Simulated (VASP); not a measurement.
# Ta2O5 (I4/mmm) in VASP: further runs

Runs on Ta2O5. Level: PBEsol. Tasks: single point.

All numbers are computed with VASP 6.6.1; they aren't measurements. Logs are shortened: lines on timing, memory, paths and dates and some standing lists are left out, and cuts for length are marked.

### Step 1. The cell of the first run

Symmetry: I4/mmm, No. 139, tetragonal system. Conventional cell: a = 5.372 Å, b = 5.372 Å, c = 9.583 Å, α = 90.00°, β = 90.00°, γ = 90.00°. Ta (site symmetry 4mm) has 5 O at 1.88 to 1.97 Å as nearest neighbours. O (site symmetry 4/mmm) has 2 Ta at 1.88 Å as nearest neighbours. Around O (site symmetry 2/m) lie 2 Ta at 1.97 Å.

The cell comes from a database or a generator and needn't be the stable form of this composition.

### Step 2. Single point, PBEsol (strain +0.0250 x Voigt [1, 1, 0, 0, 0, 0], atoms carried along)

Contents of INCAR:

```
ALGO     = Normal         # electronic algorithm
EDIFF    = 1E-6           # SCF threshold, eV
ENCUT    = 520            # plane-wave cutoff, eV
GGA      = PS             # functional
ISIF     = 2              # what is computed and relaxed
ISMEAR   = 0              # smearing method
LASPH    = T              # aspherical terms in the spheres
LCHARG   = F              # write CHGCAR
LREAL    = F              # projectors in reciprocal space
LWAVE    = F              # write WAVECAR
NBANDS   = 35             # bands
NELM     = 60             # most SCF steps
PREC     = Accurate       # precision mode
SIGMA    = 0.05           # smearing width, eV
```

Contents of KPOINTS:

```
k-points
0
Gamma
  8 8 8
```

Contents of POSCAR:

```
Ta2O5
1.0
   -2.6858759364      2.6858759364      4.7914434112
    2.6858759364     -2.6858759364      4.7914434112
    2.6858759364      2.6858759364     -4.7914434112
Ta O
2 5
Direct
    0.1966381746      0.1966381746      0.0000000000
    0.8033618254      0.8033618254      0.0000000000
    0.0000000000      0.0000000000      0.0000000000
    0.5000000000      0.0000000000      0.0000000000
    0.0000000000      0.5000000000      0.0000000000
    0.0000000000      0.0000000000      0.5000000000
    0.5000000000      0.5000000000      0.5000000000
```

Potentials or basis: VASP PAW PBE potentials, release 64 (Ta_pv, O).

Command:

```
$ cat potpaw_PBE.64/Ta_pv/POTCAR potpaw_PBE.64/O/POTCAR > POTCAR
$ mpirun -np 1 vasp_std > vasp.out
```

OUTCAR:

```text
EDIFF = 1E-6
   ENCUT = 520
   GGA = PS
   ISIF = 2
   ISMEAR = 0
   LASPH = T
   LREAL = F
   NELM = 60
   PREC = Accurate

 ion  position               nearest neighbor table
   1  0.197  0.197  0.000-   3 1.88   4 1.97   5 1.97   7 1.97   6 1.97
   2  0.803  0.803  0.000-   3 1.88   4 1.97   5 1.97   7 1.97   6 1.97
   3  0.000  0.000  0.000-   1 1.88   2 1.88
   4  0.500  0.000  0.000-   1 1.97   2 1.97
   5  0.000  0.500  0.000-   1 1.97   2 1.97
   6  0.000  0.000  0.500-   1 1.97   2 1.97
   7  0.500  0.500  0.500-   2 1.97   1 1.97

  LATTYP: Found a body centered tetragonal cell.
 ALAT       =     5.3717518728
 C/A-ratio  =     1.7839407049

  Lattice vectors:

 A1 = (  -2.6858759364,   2.6858759364,   4.7914434112)
 A2 = (   2.6858759364,  -2.6858759364,   4.7914434112)
 A3 = (   2.6858759364,   2.6858759364,  -4.7914434112)

Analysis of symmetry for initial positions (statically):
=====================================================================
 Subroutine PRICEL returns:
 Original cell was already a primitive cell.

 Routine SETGRP: Setting up the symmetry group for a
 body centered tetragonal supercell.

 Subroutine GETGRP returns: Found 16 space group operations
 (whereof 16 operations were pure point group operations)
 out of a pool of 16 trial point group operations.

The static configuration has the point symmetry D_4h.

Analysis of symmetry for dynamics (positions and initial velocities):
=====================================================================
 Subroutine PRICEL returns:
 Original cell was already a primitive cell.

 Routine SETGRP: Setting up the symmetry group for a
 body centered tetragonal supercell.

 Subroutine GETGRP returns: Found 16 space group operations
 (whereof 16 operations were pure point group operations)
 out of a pool of 16 trial point group operations.

The dynamic configuration has the point symmetry D_4h.

 Subroutine INISYM returns: Found 16 space group operations
 (whereof 16 operations are pure point group operations),
 and found     1 'primitive' translations

----------------------------------------------------------------------------------------

                                     Primitive cell

  volume of cell :     138.2605

  direct lattice vectors                    reciprocal lattice vectors
    -2.685875936  2.685875936  4.791443411     0.000000000  0.186159008  0.104352688
     2.685875936 -2.685875936  4.791443411     0.186159008  0.000000000  0.104352688
     2.685875936  2.685875936 -4.791443411     0.186159008  0.186159008  0.000000000

  length of vectors
     6.114391961  6.114391961  6.114391961     0.213411949  0.213411949  0.263268594

  position of ions in fractional coordinates (direct lattice)
     0.196638175  0.196638175  0.000000000
     0.803361825  0.803361825  0.000000000
     0.000000000  0.000000000  0.000000000
     0.500000000  0.000000000  0.000000000
     0.000000000  0.500000000  0.000000000
     0.000000000  0.000000000  0.500000000
     0.500000000  0.500000000  0.500000000

  ion indices of the primitive-cell ions
   primitive index   ion index
                 1           1
                 2           2
                 3           3
                 4           4
                 5           5
                 6           6
                 7           7

----------------------------------------------------------------------------------------

 KPOINTS: k-points

Automatic generation of k-mesh.
 Grid dimensions read from file:
 generate k-points for:    8    8    8

 Generating k-lattice:

  Cartesian coordinates                     Fractional coordinates (reciprocal lattice)
     0.000000000  0.023269876  0.013044086     0.125000000  0.000000000  0.000000000
     0.023269876  0.000000000  0.013044086     0.000000000  0.125000000  0.000000000
     0.023269876  0.023269876  0.000000000     0.000000000  0.000000000  0.125000000

  Length of vectors
     0.026676494  0.026676494  0.032908574

  Shift w.r.t. Gamma in fractional coordinates (k-lattice)
     0.000000000  0.000000000  0.000000000

 Subroutine IBZKPT returns following result:
 ===========================================

 Found     59 irreducible k-points:

 Following reciprocal coordinates:
            Coordinates               Weight
  0.000000  0.000000  0.000000      1.000000
  0.125000  0.000000  0.000000      8.000000
  0.250000  0.000000  0.000000      8.000000
  0.375000  0.000000 -0.000000      8.000000
  0.500000  0.000000  0.000000      4.000000
  0.125000  0.125000  0.000000      8.000000
[... 16 lines left out ...]
  0.250000  0.125000  0.125000     16.000000
  0.375000  0.125000  0.125000      8.000000
 [... further k-points ...]
   k-points           NKPTS =     59   k-points in BZ     NKDIM =     59   number of bands    NBANDS=     35
   number of dos      NEDOS =    301   number of ions     NIONS =      7
   total plane-waves  NPLWV = 110592
   dimension x,y,z NGX =    48 NGY =   48 NGZ =   48
   dimension x,y,z NGXF=    96 NGYF=   96 NGZF=   96
   ions per type =               2   5
   NGX,Y,Z   is equivalent  to a cutoff of  13.05, 13.05, 13.05 a.u.
   NGXF,Y,Z  is equivalent  to a cutoff of  26.10, 26.10, 26.10 a.u.
 SYSTEM =  unknown system
   PREC   = accura    normal or accurate (medium, high low for compatibility)
   ISTART =      0    job   : 0-new  1-cont  2-samecut
   ICHARG =      2    charge: 1-file 2-atom 10-const
   ISPIN  =      1    spin polarized calculation?
   LNONCOLLINEAR =      F non collinear calculations
   LSORBIT =      F    spin-orbit coupling
   LASPH  =      T    aspherical Exc in radial PAW
   ENCUT  =  520.0 eV  38.22 Ry    6.18 a.u.  11.37 11.37 11.37*2*pi/ulx,y,z
   NELM   =     60;   NELMIN=  2; NELMDL= -5     # of ELM steps
   EDIFF  = 0.1E-05   stopping-criterion for ELM
   LREAL  =      F    real-space projection
   EDIFFG = 0.1E-04   stopping-criterion for IOM
   NSW    =      0    number of steps for IOM
   IBRION =     -1    ionic relax: 0-MD 1-quasi-New 2-CG
   NFREE  =      0    steps in history (QN), initial steepest desc. (CG)
   ISIF   =      2    stress and relaxation
   ISYM   =      2    0-nonsym 1-usesym 2-fastsym
   POTIM  = 0.5000    time-step for ionic-motion
   TEBEG  =    0.0;   TEEND  =   0.0 temperature during run
   PSTRESS=    0.0 pullay stress
   NELECT =      52.0000    total number of electrons
   NUPDOWN=      -1.0000    fix difference up-down
   EMIN   =  10.00;   EMAX   =-10.00  energy-range for DOS
   EFERMI =   0.00;   METHOD = LEGACY
   ISMEAR =     0;   SIGMA  =   0.05  broadening in eV -4-tet -1-fermi 0-gaus
   EFERMI_NEDOS =   21; number of points for ismear=-14 and -15
   IALGO  =     38    algorithm
   IMIX   =      4    mixing-type and parameters
     AMIX     =   0.40;   BMIX     =  1.00
     AMIX_MAG =   1.60;   BMIX_MAG =  1.00
  volume/ion in A,a.u.               =      19.75       133.29
  Fermi-wavevector in a.u.,A,eV,Ry     =   1.181707  2.233103 18.999608  1.396432
  Thomas-Fermi vector in A             =   2.317975
   LORBIT       =      0    0 simple, 1 ext, 2 COOP (PROOUT), +10 PAW based schemes
   GGA     = PS    functional components
   LHFCALC =     F    Hartree Fock is set to
   AEXX    =    0.0000 exact exchange contribution
   IVDW    =     0    specifies the selected vdW correction
   LEPSILON=     F    determine dielectric tensor
   LRPA    =     F    only Hartree local field effects (RPA)
 non-spin polarized calculation
 Gauss-broadening in eV      SIGMA  =   0.05
  energy-cutoff  :      520.00
  volume of cell :      138.26
 maximum number of plane-waves:      3764
 NGX is ok and might be reduce to    48
   NGX = 23   NGY = 23   NGZ = 23

 number of electron      51.9999992 magnetization

 Free energy of the ion-electron system (eV)
  ---------------------------------------------------
  ext. energy  EPLUGINS =         0.00000000
  ---------------------------------------------------
  free energy    TOTEN  =       -69.88265760 eV

  energy without entropy =      -69.88265760  energy(sigma->0) =      -69.88265760

 E-fermi :  -0.1433     XC(G=0):  -8.0056

 val. band max:       -0.4454858049   @ k =   0.0000   0.0000   0.0000
 cond. band min:       1.0541035059   @ k =   0.0000   0.0000   0.0000
 fundamental gap:      1.4995893108
 Fermi energy:        -0.1433393237

 k-point     1 :       0.0000    0.0000    0.0000
  band No.  band energies     occupation
      1     -35.9446      2.00000
      2     -35.8397      2.00000
      3     -35.6027      2.00000
      4     -35.6027      2.00000
      5     -35.5188      2.00000
      6     -35.5188      2.00000
[... 27 lines left out ...]
     34       5.6888      0.00000
     35       5.6888      0.00000

 k-point     2 :       0.1250    0.0000    0.0000
  band No.  band energies     occupation
      1     -35.9443      2.00000
      2     -35.8403      2.00000
      3     -35.5995      2.00000
      4     -35.5994      2.00000
      5     -35.5220      2.00000
      6     -35.5219      2.00000
[... 27 lines left out ...]
     34       5.5358      0.00000
     35       5.6810      0.00000

 k-point     3 :       0.2500    0.0000    0.0000
  band No.  band energies     occupation
      1     -35.9435      2.00000
      2     -35.8418      2.00000
      3     -35.5905      2.00000
      4     -35.5902      2.00000
      5     -35.5311      2.00000
      6     -35.5310      2.00000
[... 27 lines left out ...]
     34       5.1447      0.00000
     35       5.9451      0.00000
[... 723 lines left out ...]
 k-point    23 :       0.2500    0.1250    0.1250
  band No.  band energies     occupation
      1     -35.9423      2.00000
      2     -35.8431      2.00000
      3     -35.6035      2.00000
      4     -35.5811      2.00000
      5     -35.5405      2.00000
      6     -35.5184      2.00000
[... 27 lines left out ...]
     34       5.2279      0.00000
     35       5.4923      0.00000

 k-point    24 :       0.3750    0.1250    0.1250
  band No.  band energies     occupation
      1     -35.9420      2.00000
      2     -35.8434      2.00000
      3     -35.5949      2.00000
      4     -35.5948      2.00000
      5     -35.5269      2.00000
      6     -35.5269      2.00000
[... 27 lines left out ...]
     34       4.9487      0.00000
     35       5.8808      0.00000

 [... further k-points ...]
[... 5 lines left out ...]
  --------------------------------------------------------------------------------------
  -------------------------------------------------------------------------------------
  Total       -8.7515683     -8.7515683     -1.6055934      0.0000000      0.0000000      0.0000000
  in kB     -101.4140714   -101.4140714    -18.6057814      0.0000000      0.0000000      0.0000000
  external PRESSURE =     -73.8113080 kB  Pullay stress =       0.0000000 kB

 VOLUME and BASIS-vectors are now :
 -----------------------------------------------------------------------------
  energy-cutoff  :      520.00
  volume of cell :      138.26
      direct lattice vectors                 reciprocal lattice vectors
    -2.685875936  2.685875936  4.791443411     0.000000000  0.186159008  0.104352688
     2.685875936 -2.685875936  4.791443411     0.186159008  0.000000000  0.104352688
     2.685875936  2.685875936 -4.791443411     0.186159008  0.186159008  0.000000000

 POSITION                                       TOTAL-FORCE (eV/Angst)
 -----------------------------------------------------------------------------------
      0.00000      0.00000      1.88436        -0.000000     -0.000000      1.212152
      0.00000      0.00000      7.69853        -0.000000     -0.000000     -1.212152
      0.00000      0.00000      0.00000         0.000000      0.000000     -0.000000
     -1.34294      1.34294      2.39572         0.000000      0.000000     -0.000000
      1.34294     -1.34294      2.39572         0.000000      0.000000     -0.000000
      1.34294      1.34294     -2.39572         0.000000      0.000000      0.000000
      1.34294      1.34294      2.39572         0.000000      0.000000      0.000000
 -----------------------------------------------------------------------------------
    total drift:                                0.000000      0.000000     -0.000000

  FREE ENERGIE OF THE ION-ELECTRON SYSTEM (eV)
  ---------------------------------------------------
  free  energy   TOTEN  =       -69.8826576036 eV

  energy  without entropy=      -69.8826576036  energy(sigma->0) =      -69.88265760
```

It took 4.8 min on 1 thread of Intel Xeon Platinum 8488C (Sapphire Rapids), shared host; peak memory 0.45 GiB.

Results:

| Quantity | Value |
| --- | --- |
| Free energy | -69.8827 eV |
| Pressure | -7.4 GPa |
| Largest force | 1.212 eV/Å |
| Band gap on the k mesh | 1.50 eV, direct |

Forces on the atoms (eV/Å):
```
Ta   0.000  0.000  1.212
Ta   0.000  0.000 -1.212
O    0.000  0.000  0.000
O    0.000  0.000  0.000
O    0.000  0.000  0.000
O    0.000  0.000  0.000
O    0.000  0.000  0.000
```

Caveat: the PAW data sets were made with another functional, which shifts forces and pressure a little; spin-orbit coupling is left out, which moves the levels of the heavy elements. A k mesh can miss the band edges.

### Step 3. Single point, PBEsol (strain +0.0500 x Voigt [1, 1, 0, 0, 0, 0], atoms carried along)

Contents of INCAR:

```
SYSTEM = Ta2O5
ALGO = Normal
EDIFF = 1E-6
ENCUT = 520
GGA = PS
ISIF = 2
ISMEAR = 0
LASPH = .True.
LCHARG = .False.
LREAL = .False.
LWAVE = .False.
NBANDS = 35
NELM = 100
PREC = Accurate
SIGMA = 0.05
```

Contents of KPOINTS:

```
k-points
0
Gamma
  8 8 8
  0 0 0
```

Changes to POSCAR since step 2:

```diff
@@ -2,5 +2,5 @@
 1.0
-   -2.6858759364      2.6858759364      4.7914434112
-    2.6858759364     -2.6858759364      4.7914434112
-    2.6858759364      2.6858759364     -4.7914434112
+   -2.7513851056      2.7513851056      4.7914434112
+    2.7513851056     -2.7513851056      4.7914434112
+    2.7513851056      2.7513851056     -4.7914434112
 Ta O
```

Potentials or basis: VASP PAW PBE potentials, release 64 (Ta_pv, O).

Command:

```
$ cat potpaw_PBE.64/Ta_pv/POTCAR potpaw_PBE.64/O/POTCAR > POTCAR
$ mpirun -np 1 vasp_std > vasp.out
```

Wall time 5.1 min (1 thread of Intel Xeon Platinum 8488C (Sapphire Rapids), shared host); peak memory 0.45 GiB.

The run converged. Its results:

```yaml
Free_energy: -69.2708 eV
Pressure: -13.5 GPa
Largest_force: 2.075 eV/Å
Band_gap_on_the_k_mesh: 1.40 eV, direct
```

Forces on the atoms (eV/Å):
```
Ta   0.000  0.000  2.075
Ta   0.000  0.000 -2.075
O    0.000  0.000  0.000
O    0.000  0.000  0.000
O    0.000  0.000  0.000
O    0.000  0.000  0.000
O    0.000  0.000  0.000
```

Stress tensor (GPa, compression positive):
```
-18.43   0.00   0.00
  0.00 -18.43   0.00
  0.00   0.00  -3.60
```

Levels at points of the mesh, in eV from the valence-band top:
| k point | band 24 | band 25 | band 26 | band 27 | band 28 | band 29 |
| --- | --- | --- | --- | --- | --- | --- |
| (0.00, 0.00, 0.00) | -1.01 | -1.01 | 0.00 | 1.40 | 1.53 | 1.53 |
| (0.50, 0.00, 0.00) | -1.82 | -0.70 | -0.68 | 2.49 | 3.00 | 3.49 |
| (0.50, 0.50, 0.00) | -1.88 | -1.87 | -1.85 | 1.60 | 3.48 | 3.50 |
| (0.50, 0.50, 0.50) | -1.05 | -1.05 | 0.00 | 1.50 | 3.38 | 3.38 |

Caveat: the PAW data sets were made with another functional, which shifts forces and pressure a little; spin-orbit coupling is left out, which moves the levels of the heavy elements. A k mesh can miss the band edges.

(Part 1 of 2 ends here.)
